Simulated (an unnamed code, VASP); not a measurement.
# SnAs: VASP beside the unnamed code

Aim: how closely do two programs agree when they are given the same cell, functional and k mesh? The cell is taken from a series of runs on this material, whose earlier steps may have relaxed, scaled, displaced or heated it; both programs get it as it stands.

Calculated with the unnamed code; plane waves, with VASP 6.6.1 beside it; PBEsol.

## Step 1: The structure

It takes space group Fm-3m (No. 225, cubic). Conventional cell: a = 5.713 Å, b = 5.713 Å, c = 5.713 Å, α = 90.00°, β = 90.00°, γ = 90.00°. Sn has 6 As at 2.86 Å nearest. As has 6 Sn at 2.86 Å nearest. Farther neighbours are not listed.

## Step 2: unnamed code: zone-centre phonons, PBEsol

The unnamed code runs on its default PAW (the set named soft_2) files.

Second derivatives magnify differences that forces hide, and they need a tight electronic threshold.

File input.yaml:

```yaml
crystal:
  lattice:
    - [0.0, 2.8564123633, 2.8564123633]
    - [2.8564123633, 0.0, 2.8564123633]
    - [2.8564123633, 2.8564123633, 0.0]
  atoms:
    - { symbol: Sn, position: [0.5, 0.5, 0.5] }
    - { symbol: As, position: [0.0, 0.0, 0.0] }
kpoints:
  mp_grid: { grid: [16, 16, 16] }
hamiltonian:
  xc: pbesol
scf:
  occupations: { method: methfessel_paxton, width: 0.2 }
output:
  eigenvalues: true
phonons:
  method: dfpt
```

Launch:

```bash
$ dft run input.yaml --threads 4 --pin off --max-ram 7168MiB --backend cpu --events-out ev --progress --plain --runs-dir out
```

Numbers of over 12 decimals in the logs are rounded to 6 here.

Log:

```text
Engine: dft, aarch64-unknown-linux-gnu
Pseudopotentials: kind: paw
Pseudopotential: Sn, paw, valence charge 14, recommended cutoff 420 eV (normal), Sn.paw
Pseudopotential: As, paw, valence charge 15, recommended cutoff 420 eV (normal), As.paw
Functional definition: PBEsol
  exchange = pbesol_x
  correlation = pbesol_c
Crystal: 2 atoms, lattice volume = 46.611 Å³
Basis set: ecut = 420 eV, 941 PW (Γ), exchange–correlation on 60×60×60 points (8 copies of the dense FFT grid, shifted against one another)
Bands: 19, of which v1, the nominal top of the filled ones, is band 15 counted from 1 (14 counted from 0)
Symmetry: 48 space group operations
k-points: 349 of 4096 (irreducible under 8 space group operations, time reversal used)
Non-local potential: Sn, projectors of the file, l = 0: 2, l = 1: 2, l = 2: 2, l = 3: 2
Non-local potential: As, projectors of the file, l = 0: 2, l = 1: 2, l = 2: 3, l = 3: 1
PAW form: soft (Blöchl's): semilocal exchange-correlation on the pseudo side does not see the compensation charge
PAW frozen core: Sn, regenerated for the run's functional, and the local potential with it (the file was generated under x = pbe(κ = 0.804, μ = 0.219515), c = pbe(β = 0.066725))
PAW frozen core: As, regenerated for the run's functional, and the local potential with it (the file was generated under x = pbe(κ = 0.804, μ = 0.219515), c = pbe(β = 0.066725))
PAW one-centre angular grid: Sn, 590 points (default); XC on 64 Gauss nodes
PAW one-centre angular grid: As, 590 points (default); XC on 64 Gauss nodes
Initial density: superposition of atomic densities (neutral atoms: chi_scale 0, normalization atom), corrected by the library's trained network
Initial wavefunctions: pseudopotential atomic-orbital guess
Functional: x = pbesol(κ = 0.804, μ = 0.123457), c = pbesol(β = 0.046)
SCF iter   1: F=—  HF=-10762.981149 eV  |F-HF|=—  |Δ(HF+E_count)|=         —  Δρ=3.05e-3  dr2=6.39e-3  ethr=1.77e-3  ⟨swp⟩=5.1  Hψ=30272  notcnv=0
preconditioner: auto → Kerker (q_TF=auto, 2.521 Å⁻¹)  [metal: Δε(μ)=0.136 eV  Ē_g=18.318 eV  σ=0.200 eV  W_gap=0.49  n_scr=14 (ndim 8)  ℏωp=23.7 eV  f_vac=0.000  D(μ)=0.71/eV (n_scr^D=0)]
SCF iter   2: F=—  HF=-10762.978160 eV  |F-HF|=—  |Δ(HF+E_count)|=   2.99e-3  S|Δr|=    0.00e0  Δρ=1.87e-3  dr2=2.27e-3  ethr=2.20e-5  ⟨swp⟩=2.5  Hψ=14285  notcnv=0
SCF iter   3: F=—  HF=-10762.977570 eV  |F-HF|=—  |Δ(HF+E_count)|=   5.90e-4  S|Δr|=    0.00e0  Δρ=6.06e-4  dr2=2.66e-4  ethr=7.83e-6  ⟨swp⟩=2.7  Hψ=12223  notcnv=0
SCF iter   4: F=—  HF=-10762.977500 eV  |F-HF|=—  |Δ(HF+E_count)|=   6.94e-5  S|Δr|=    0.00e0  Δρ=2.85e-4  dr2=3.44e-5  ethr=9.16e-7  ⟨swp⟩=2.0  Hψ=11663  notcnv=0
SCF iter   5: F=—  HF=-10762.977504 eV  |F-HF|=—  |Δ(HF+E_count)|=   3.75e-6  S|Δr|=    0.00e0  Δρ=8.25e-5  dr2=4.31e-6  ethr=1.18e-7  ⟨swp⟩=2.0  Hψ=9887  notcnv=0
SCF iter   6: F=—  HF=-10762.977504 eV  |F-HF|=—  |Δ(HF+E_count)|=   1.13e-7  S|Δr|=    0.00e0  Δρ=5.57e-5  dr2=8.97e-7  ethr=1.49e-8  ⟨swp⟩=2.0  Hψ=11455  notcnv=0
SCF iter   7: F=—  HF=-10762.977504 eV  |F-HF|=—  |Δ(HF+E_count)|=   1.27e-8  S|Δr|=    0.00e0  Δρ=8.46e-6  dr2=4.66e-8  ethr=3.09e-9  ⟨swp⟩=2.0  Hψ=11449  notcnv=0
SCF iter   8: F=—  HF=-10762.977504 eV  |F-HF|=—  |Δ(HF+E_count)|=   1.08e-9  S|Δr|=    0.00e0  Δρ=4.77e-6  dr2=9.19e-9  ethr=1.61e-10  ⟨swp⟩=2.4  Hψ=11665  notcnv=0
SCF iter   9: F=—  HF=-10762.977504 eV  |F-HF|=—  |Δ(HF+E_count)|=   4.17e-9  S|Δr|=    0.00e0  Δρ=1.18e-6  dr2=4.94e-10  ethr=3.17e-11  ⟨swp⟩=2.0  Hψ=9726  notcnv=0
SCF iter  10: F=-10762.977504 eV  HF=-10762.977504 eV  |F-HF|=0.00e0  |Δ(HF+E_count)|=  3.06e-10  S|Δr|=    0.00e0  Δρ=7.56e-8  dr2=2.07e-12  ethr=1.00e-12  ⟨swp⟩=5.0  Hψ=32757  notcnv=0
SCF 1 converged in 10 iterations: F = -10762.977504 eV  dr2 = 2.07e-12
  greatest PAW one-centre occupation: 0.999 electrons in one spin orbital (limit 2), on the As atom at site 1 (counted from 0), in its partial waves of l = 2
DFPT response loops at Γ: preconditioner auto → Kerker (q_TF=auto, 2.521 Å⁻¹) (partly filled bands, converged f_vac=0.000); β = 1.00, the filter's whole step (`scf.mixing.beta` (0.50) is not read by the response loops under this deck's `scf.mixing.preconditioner`; to damp them name `kerker` or `kerker_dos`, under which they read `scf.mixing.beta`, and type it under 1.00, their step now; both keys bind the ground state too); Broyden in place of MSR1
SCF converged after 10 iterations
Stability not checked: this state was not tested for a lower state beside it, because cold or Methfessel-Paxton smearing, or corrected tetrahedra, fill the levels in a way that the test cannot read (fill_not_monotonic; see scf.lower_state_search)
Free energy (F): -10762.977504 eV
Harris-Foulkes:  -10762.977504 eV  (|F-HF|=0.00e0)
Internal energy: -10762.977397 eV  (E = F + TS)
E sigma→0 (E₀):  -10762.977477 eV
Entropy (-TS):   -0.000107 eV (-0.053 meV/atom)
Fermi energy:    10.972061 eV
--- Per-component energies (eV) ---
  E_band       = -298.959478
  E_kinetic    = 290.542274
  E_local      = -2469.653016  (includes V_loc(G=0)·N_el)
  E_nonlocal   = -698.787167
  E_hartree    = 1439.579336
  E_xc         = -458.415218
  E_vxc        = -176.789904  (∫ρ·V_xc dr)
  E_paw        = -5858.026940  (= ΣΔE_a)
  E_vpaw       = -123.430437  (= ΣTr[D̂ρ^β])
  E_aug_tail   = 0.000009  (compensation charges beyond the density's cutoff)
  E_ewald      = -3009.467943
  E_core_change = 1.251268  (= ΣΔE_core)
  E_smearing   = -0.000107  (= −TS)
  E_closure    = 0.000000  (closes the sum)
  Σ components = -10762.977504   (vs F -10762.977504, Δ=0.00e0)
--- Band table (eV; the first three rows and the last of 349) ---
  k-point 0: bands = [... 11 lower, 8.3789, 9.9344, 9.9344, 9.9344, 16.5249, 16.5249, 16.5249, 17.0414]
  k-point 1: bands = [... 11 lower, 7.9190, 9.9392, 9.9392, 10.3030, 16.1609, 16.1865, 16.1865, 17.0670]
  k-point 2: bands = [... 11 lower, 7.0457, 9.9559, 9.9559, 10.8938, 15.4984, 15.4984, 15.5480, 17.0453]
  k-point 348: bands = [... 11 lower, 3.9414, 6.1590, 6.1590, 11.9470, 13.2033, 16.9876, 16.9876, 19.9054]
--- Phonons (Γ-DFPT): 2 representative perturbations + reference, on 349 of 4096 k-points (Σ response iterations 6) ---
  k mesh reduced under 8 symmetry operations, with k and −k counted as one. Each operation leaves every solved perturbation unchanged. A smaller set is not used because it would not reduce the number of displacements times k-points to solve
  ASR residual: 1.023e-4 → 0.000e0 eV/Å²; symmetrization residual: 4.571e-6 eV/Å²
  ASR residual per site (eV/Å²): 1.02e-4 6.90e-5
  Γ frequencies (cm⁻¹): 0.00 0.00 0.00 97.55 97.55 97.55
  non-analytic LO–TO correction: not included (Born effective charges unavailable; polar crystals: no LO–TO splitting at Γ)
```

The job ended after 21 s (4 threads of Arm Neoverse V2, shared host; peak memory 1.2 GiB).

## Step 3: VASP: zone-centre phonons, PBEsol

The same cell, functional, mesh and smearing now go to VASP, with its own data sets.

Lines of VASP's logs that name or quote its potential files are left out.

File INCAR:

```
SYSTEM = SnAs
PREC = Accurate
ENCUT = 500
EDIFF = 1E-08
NELM = 120
ISMEAR = 1
SIGMA = 0.2
LREAL = .FALSE.
ALGO = Normal
GGA = PS
NBANDS = 15
LORBIT = 11
LWAVE = .FALSE.
LCHARG = .FALSE.
ISIF = 2
IBRION = 8
LASPH = .TRUE.
GGA_COMPAT = .FALSE.
KPAR = 2
```

File POSCAR:

```
SnAs
1.0
    0.0000000000      2.8564123633      2.8564123633
    2.8564123633      0.0000000000      2.8564123633
    2.8564123633      2.8564123633      0.0000000000
Sn As
1 1
Direct
    0.5000000000      0.5000000000      0.5000000000
    0.0000000000      0.0000000000      0.0000000000
```

File KPOINTS:

```
Automatic mesh
0
Gamma
16 16 16
0 0 0
```

Potentials, in the order of the species: Sn_d and As (PBE family, release 64).

Launch:

```bash
$ mpirun -np 2 vasp_std
```

Log:

```text
[banner, memory and clock lines left out]
running    2 mpi-ranks, on    1 nodes
 distrk:  each k-point on    1 cores,    2 groups
 distr:  one band on    1 cores,    1 groups

 POSCAR found type information on POSCAR SnAs
 POSCAR found :  2 types and       2 ions
|                                                                             |
|               ----> ADVICE to this user running VASP <----                  |
|                                                                             |
|     You enforced a specific xc type in the INCAR file but a different       |
|     [... a line on the potential file left out ...]
|     I HOPE YOU KNOW WHAT YOU ARE DOING!                                     |
|                                                                             |

 LDA part: xc-table for (Slater+PW92), standard interpolation
 POSCAR, INCAR and KPOINTS ok, starting setup
 FFT: planning ... GRIDC
 FFT: planning ... GRID_SOFT
 FFT: planning ... GRID
 WAVECAR not read
 entering main loop
       N       E                     dE             d eps       ncg     rms          rms(c)
DAV:   1     0.105965207769E+03    0.10597E+03   -0.95079E+03  4428   0.158E+03
DAV:   2    -0.160381092420E+01   -0.10757E+03   -0.10473E+03  4700   0.358E+02
DAV:   3    -0.948340598917E+01   -0.78796E+01   -0.77852E+01  5575   0.816E+01
DAV:   4    -0.964639289016E+01   -0.16299E+00   -0.16295E+00  4980   0.132E+01
DAV:   5    -0.965100866734E+01   -0.46158E-02   -0.46156E-02  6029   0.217E+00    0.275E+00
DAV:   6    -0.955020420077E+01    0.10080E+00   -0.19068E-01  6598   0.481E+00    0.162E+00
DAV:   7    -0.954161768261E+01    0.85865E-02   -0.44709E-02  5835   0.176E+00    0.532E-01
DAV:   8    -0.954060598723E+01    0.10117E-02   -0.37442E-03  5449   0.690E-01    0.668E-02
DAV:   9    -0.954060597773E+01    0.94960E-08   -0.28343E-04  5872   0.193E-01    0.568E-02
DAV:  10    -0.954060613795E+01   -0.16022E-06   -0.23329E-05  5257   0.346E-02    0.315E-02
DAV:  11    -0.954060436080E+01    0.17772E-05   -0.70061E-06  6616   0.275E-02    0.480E-03
DAV:  12    -0.954060401172E+01    0.34908E-06   -0.76884E-07  5575   0.884E-03    0.271E-03
DAV:  13    -0.954060399801E+01    0.13712E-07   -0.17417E-08  4357   0.129E-03    0.162E-03
DAV:  14    -0.954060399781E+01    0.19918E-09   -0.45422E-08  5383   0.248E-03
   1 F= -.95406040E+01 E0= -.95405710E+01  d E =-.989805E-04
 Linear response reoptimize wavefunctions to high precision
DAV:   1    -0.954060400331E+01   -0.55056E-08   -0.34909E-09  4665   0.536E-04
DAV:   2    -0.954060400333E+01   -0.20009E-10   -0.46737E-11  3001   0.605E-05
 Linear response DOF=           2
 Linear response progress:
  Degree of freedom:   1/  2
       N       E                     dE             d eps       ncg     rms          rms(c)
RMM:   1    -0.211873847974E+00   -0.21187E+00    0.54482E-01 12647   0.120E+01
RMM:   2    -0.217617747355E+00   -0.57439E-02   -0.11482E-02 18512   0.948E-01    0.536E-02
RMM:   3    -0.217641110258E+00   -0.23363E-04   -0.91853E-04 19877   0.255E-01    0.281E-02
RMM:   4    -0.217512448806E+00    0.12866E-03   -0.61584E-05 20354   0.704E-02    0.953E-03
RMM:   5    -0.217480372016E+00    0.32077E-04   -0.91502E-06 20404   0.234E-02    0.263E-03
RMM:   6    -0.217481462313E+00   -0.10903E-05   -0.16306E-06 20872   0.759E-03    0.116E-03
RMM:   7    -0.217481898879E+00   -0.43657E-06   -0.43662E-07 21043   0.300E-03    0.567E-04
RMM:   8    -0.217480265466E+00    0.16334E-05    0.24547E-07 20425   0.131E-03    0.382E-05
RMM:   9    -0.217479651883E+00    0.61358E-06    0.90655E-07 21393   0.663E-04    0.437E-05
RMM:  10    -0.217479702250E+00   -0.50367E-07    0.10069E-06 22419   0.363E-04    0.515E-05
RMM:  11    -0.217479511438E+00    0.19081E-06    0.62362E-07 21082   0.232E-04    0.351E-05
RMM:  12    -0.217479397733E+00    0.11370E-06    0.31127E-07 21256   0.164E-04    0.342E-05
RMM:  13    -0.217479310851E+00    0.86883E-07    0.13142E-07 20932   0.131E-04    0.289E-05
RMM:  14    -0.217479157494E+00    0.15336E-06    0.48613E-08 20532   0.118E-04    0.181E-05
RMM:  15    -0.217479109490E+00    0.48004E-07    0.47693E-09 22072   0.105E-04    0.147E-05
RMM:  16    -0.217479015730E+00    0.93760E-07   -0.12949E-08 21020   0.102E-04    0.789E-06
RMM:  17    -0.217478933239E+00    0.82491E-07   -0.25485E-08 21883   0.101E-04    0.164E-06
RMM:  18    -0.217478914272E+00    0.18967E-07   -0.29777E-08 19575   0.966E-05    0.230E-07
RMM:  19    -0.217478909632E+00    0.46393E-08   -0.31758E-08 13909   0.951E-05    0.260E-07
 first order change of Fermi-energy  -0.19664E-03
 force on displaced ion       1 direction 1 :  -1.599   0.000   0.000
 Linear response progress:
  Degree of freedom:   2/  2
       N       E                     dE             d eps       ncg     rms          rms(c)
RMM:   1    -0.423027388208E-01   -0.42303E-01    0.74574E-02 21941   0.102E+00
RMM:   2    -0.430258636510E-01   -0.72312E-03   -0.16163E-03 19091   0.218E-01    0.605E-02
RMM:   3    -0.431727148105E-01   -0.14685E-03   -0.13554E-04 19778   0.603E-02    0.336E-02
RMM:   4    -0.434019392636E-01   -0.22922E-03   -0.24724E-05 19603   0.311E-02    0.550E-03
RMM:   5    -0.434361313745E-01   -0.34192E-04   -0.16652E-06 19752   0.890E-03    0.222E-03
RMM:   6    -0.434240868084E-01    0.12045E-04   -0.98776E-08 19961   0.232E-03    0.934E-04
RMM:   7    -0.434209642374E-01    0.31226E-05   -0.15135E-08 19954   0.643E-04    0.470E-05
RMM:   8    -0.434209947083E-01   -0.30471E-07   -0.20554E-08 20657   0.172E-04    0.222E-05
RMM:   9    -0.434209243563E-01    0.70352E-07    0.33770E-08 21161   0.703E-05    0.617E-06
RMM:  10    -0.434209278494E-01   -0.34931E-08   -0.67301E-08 21623   0.319E-05    0.277E-06
 first order change of Fermi-energy   0.48452E-03
 force on displaced ion       2 direction 1 :  -1.637   0.000   0.000
 Linear response finished
```

OUTCAR, selected parts (step 3):

```text
ion  position               nearest neighbor table
   1  0.500  0.500  0.500-   2 2.86   2 2.86   2 2.86   2 2.86   2 2.86   2 2.86
   2  0.000  0.000  0.000-   1 2.86   1 2.86   1 2.86   1 2.86   1 2.86   1 2.86

  LATTYP: Found a face centered cubic cell.
 ALAT       =     5.7128247266

 Subroutine GETGRP returns: Found 48 space group operations
 (whereof 48 operations were pure point group operations)

The static configuration has the point symmetry O_h .

 Found    145 irreducible k-points:

   k-points           NKPTS =    145   k-points in BZ     NKDIM =    145   number of bands    NBANDS=     15

   dimension x,y,z NGX =    30 NGY =   30 NGZ =   30
   dimension x,y,z NGXF=    60 NGYF=   60 NGZF=   60

   ENCUT  =  500.0 eV  36.75 Ry    6.06 a.u.   7.37  7.37  7.37*2*pi/ulx,y,z

   NELECT =      19.0000    total number of electrons

 k-points in reciprocal lattice and weights: Automatic mesh
   0.00000000  0.00000000  0.00000000       0.000
   0.06250000  0.00000000  0.00000000       0.002
   0.12500000  0.00000000  0.00000000       0.002
   0.18750000  0.00000000  0.00000000       0.002
   0.25000000  0.00000000  0.00000000       0.002
   0.31250000  0.00000000  0.00000000       0.002
   0.37500000  0.00000000  0.00000000       0.002
   0.43750000  0.00000000  0.00000000       0.002
   0.50000000  0.00000000  0.00000000       0.001
[...]
-0.31250000  0.50000000  0.18750000       0.003
  -0.25000000  0.50000000  0.25000000       0.001

 average (electrostatic) potential at core
       1 -99.8809       2 -47.4329

  Total        0.0315880      0.0315880      0.0315880      0.0000000      0.0000000      0.0000000
  in kB        1.0857758      1.0857758      1.0857758      0.0000000      0.0000000      0.0000000
  external PRESSURE =       1.0857758 kB  Pullay stress =       0.0000000 kB

  energy-cutoff  :      500.00
  volume of cell :       46.61
      direct lattice vectors                 reciprocal lattice vectors
     0.000000000  2.856412363  2.856412363    -0.175044754  0.175044754  0.175044754
     2.856412363  0.000000000  2.856412363     0.175044754 -0.175044754  0.175044754
     2.856412363  2.856412363  0.000000000     0.175044754  0.175044754 -0.175044754

 POSITION                                       TOTAL-FORCE (eV/Angst)
 -----------------------------------------------------------------------------------
      2.85641      2.85641      2.85641         0.000000     -0.000000     -0.000000
      0.00000      0.00000      0.00000        -0.000000      0.000000      0.000000
 -----------------------------------------------------------------------------------
    total drift:                                0.000000      0.000000      0.000000

 Eigenvectors and eigenvalues of the dynamical matrix
 ----------------------------------------------------

   1 f  =    2.937895 THz    18.459337 2PiTHz   97.997619 cm-1    12.150151 meV
             X         Y         Z           dx          dy          dz
      2.856412  2.856412  2.856412    -0.617606    0.000000    0.000000
      0.000000  0.000000  0.000000     0.786488    0.000000    0.000000

   2 f  =    2.937895 THz    18.459337 2PiTHz   97.997619 cm-1    12.150151 meV
             X         Y         Z           dx          dy          dz
      2.856412  2.856412  2.856412     0.000000   -0.617606    0.000000
      0.000000  0.000000  0.000000     0.000000    0.786488    0.000000

   3 f  =    2.937895 THz    18.459337 2PiTHz   97.997619 cm-1    12.150151 meV
             X         Y         Z           dx          dy          dz
      2.856412  2.856412  2.856412     0.000000    0.000000   -0.617606
      0.000000  0.000000  0.000000     0.000000    0.000000    0.786488

   4 f/i=    0.016588 THz     0.104223 2PiTHz    0.553303 cm-1     0.068601 meV
             X         Y         Z           dx          dy          dz
      2.856412  2.856412  2.856412    -0.786488    0.000000    0.000000
      0.000000  0.000000  0.000000    -0.617606    0.000000    0.000000

   5 f/i=    0.016588 THz     0.104223 2PiTHz    0.553303 cm-1     0.068601 meV
             X         Y         Z           dx          dy          dz
      2.856412  2.856412  2.856412     0.000000    0.786488    0.000000
      0.000000  0.000000  0.000000     0.000000    0.617606    0.000000

   6 f/i=    0.016588 THz     0.104223 2PiTHz    0.553303 cm-1     0.068601 meV
             X         Y         Z           dx          dy          dz
      2.856412  2.856412  2.856412     0.000000    0.000000    0.786488
      0.000000  0.000000  0.000000     0.000000    0.000000    0.617606

 ELASTIC MODULI CONTR FROM IONIC RELAXATION (kBar)
 Direction    XX          YY          ZZ          XY          YZ          ZX
 --------------------------------------------------------------------------------
 XX           0.0000      0.0000      0.0000      0.0000      0.0000      0.0000
 YY           0.0000      0.0000      0.0000      0.0000      0.0000      0.0000
 ZZ           0.0000      0.0000      0.0000      0.0000      0.0000      0.0000
 XY           0.0000      0.0000      0.0000      0.0000      0.0000      0.0000
 YZ           0.0000      0.0000      0.0000      0.0000      0.0000      0.0000
 ZX           0.0000      0.0000      0.0000      0.0000      0.0000      0.0000
 --------------------------------------------------------------------------------
```

## Step 4: Differences

Known differences besides the potentials themselves: the data sets hold 29 valence electrons in the unnamed code (on its default PAW (the set named soft_2) files) and 19 in VASP; the cutoff is 420 eV in the unnamed code and 500 eV in VASP; the unnamed code makes its cores anew for this functional, VASP keeps those of its PBE data sets. Total energies have different zeros and are not compared.

Compared:

| quantity | unnamed code | VASP | difference |
| --- | --- | --- | --- |
| optical mode 1 to 3 (cm⁻¹) | 97.5 | 98.0 | -0.46 % |

Modes are paired by rising frequency, not by their patterns, so a pair may set unlike modes beside each other; they are those without the splitting of longitudinal modes.

## Step 5: Summary of results

```json
{
 "r.m.s. difference of the optical zone-centre modes, each program's sorted by frequency (zone-centre phonons, PBEsol)": "0.45 cm⁻¹"
}
```

What this shows: The r.m.s. difference of the optical zone-centre modes, each program's sorted by frequency is 0.45 cm⁻¹ (zone-centre phonons, PBEsol). The data sets hold unlike numbers of valence electrons (29 in the unnamed code and 19 in VASP), so part of the differences may come from the potentials. Such differences can come from data sets, numerical settings and the points named under the comparisons, not from the functional's error against experiment.

[Lines on the potential files, build, host, timing and source positions are cut from VASP's logs without a mark.]

[Logs are printed without paths, hosts, clocks, repeated set-up lines and the standing remarks that a program may print on its own settings, such as how far it seeks lower states.]

[Hosts, paths, dates, database ids (printed as entryN), source tags and the programs' standing remarks are cut or masked in the printed files.]

[VASP runs that did not converge can be left out without a line of their own.]
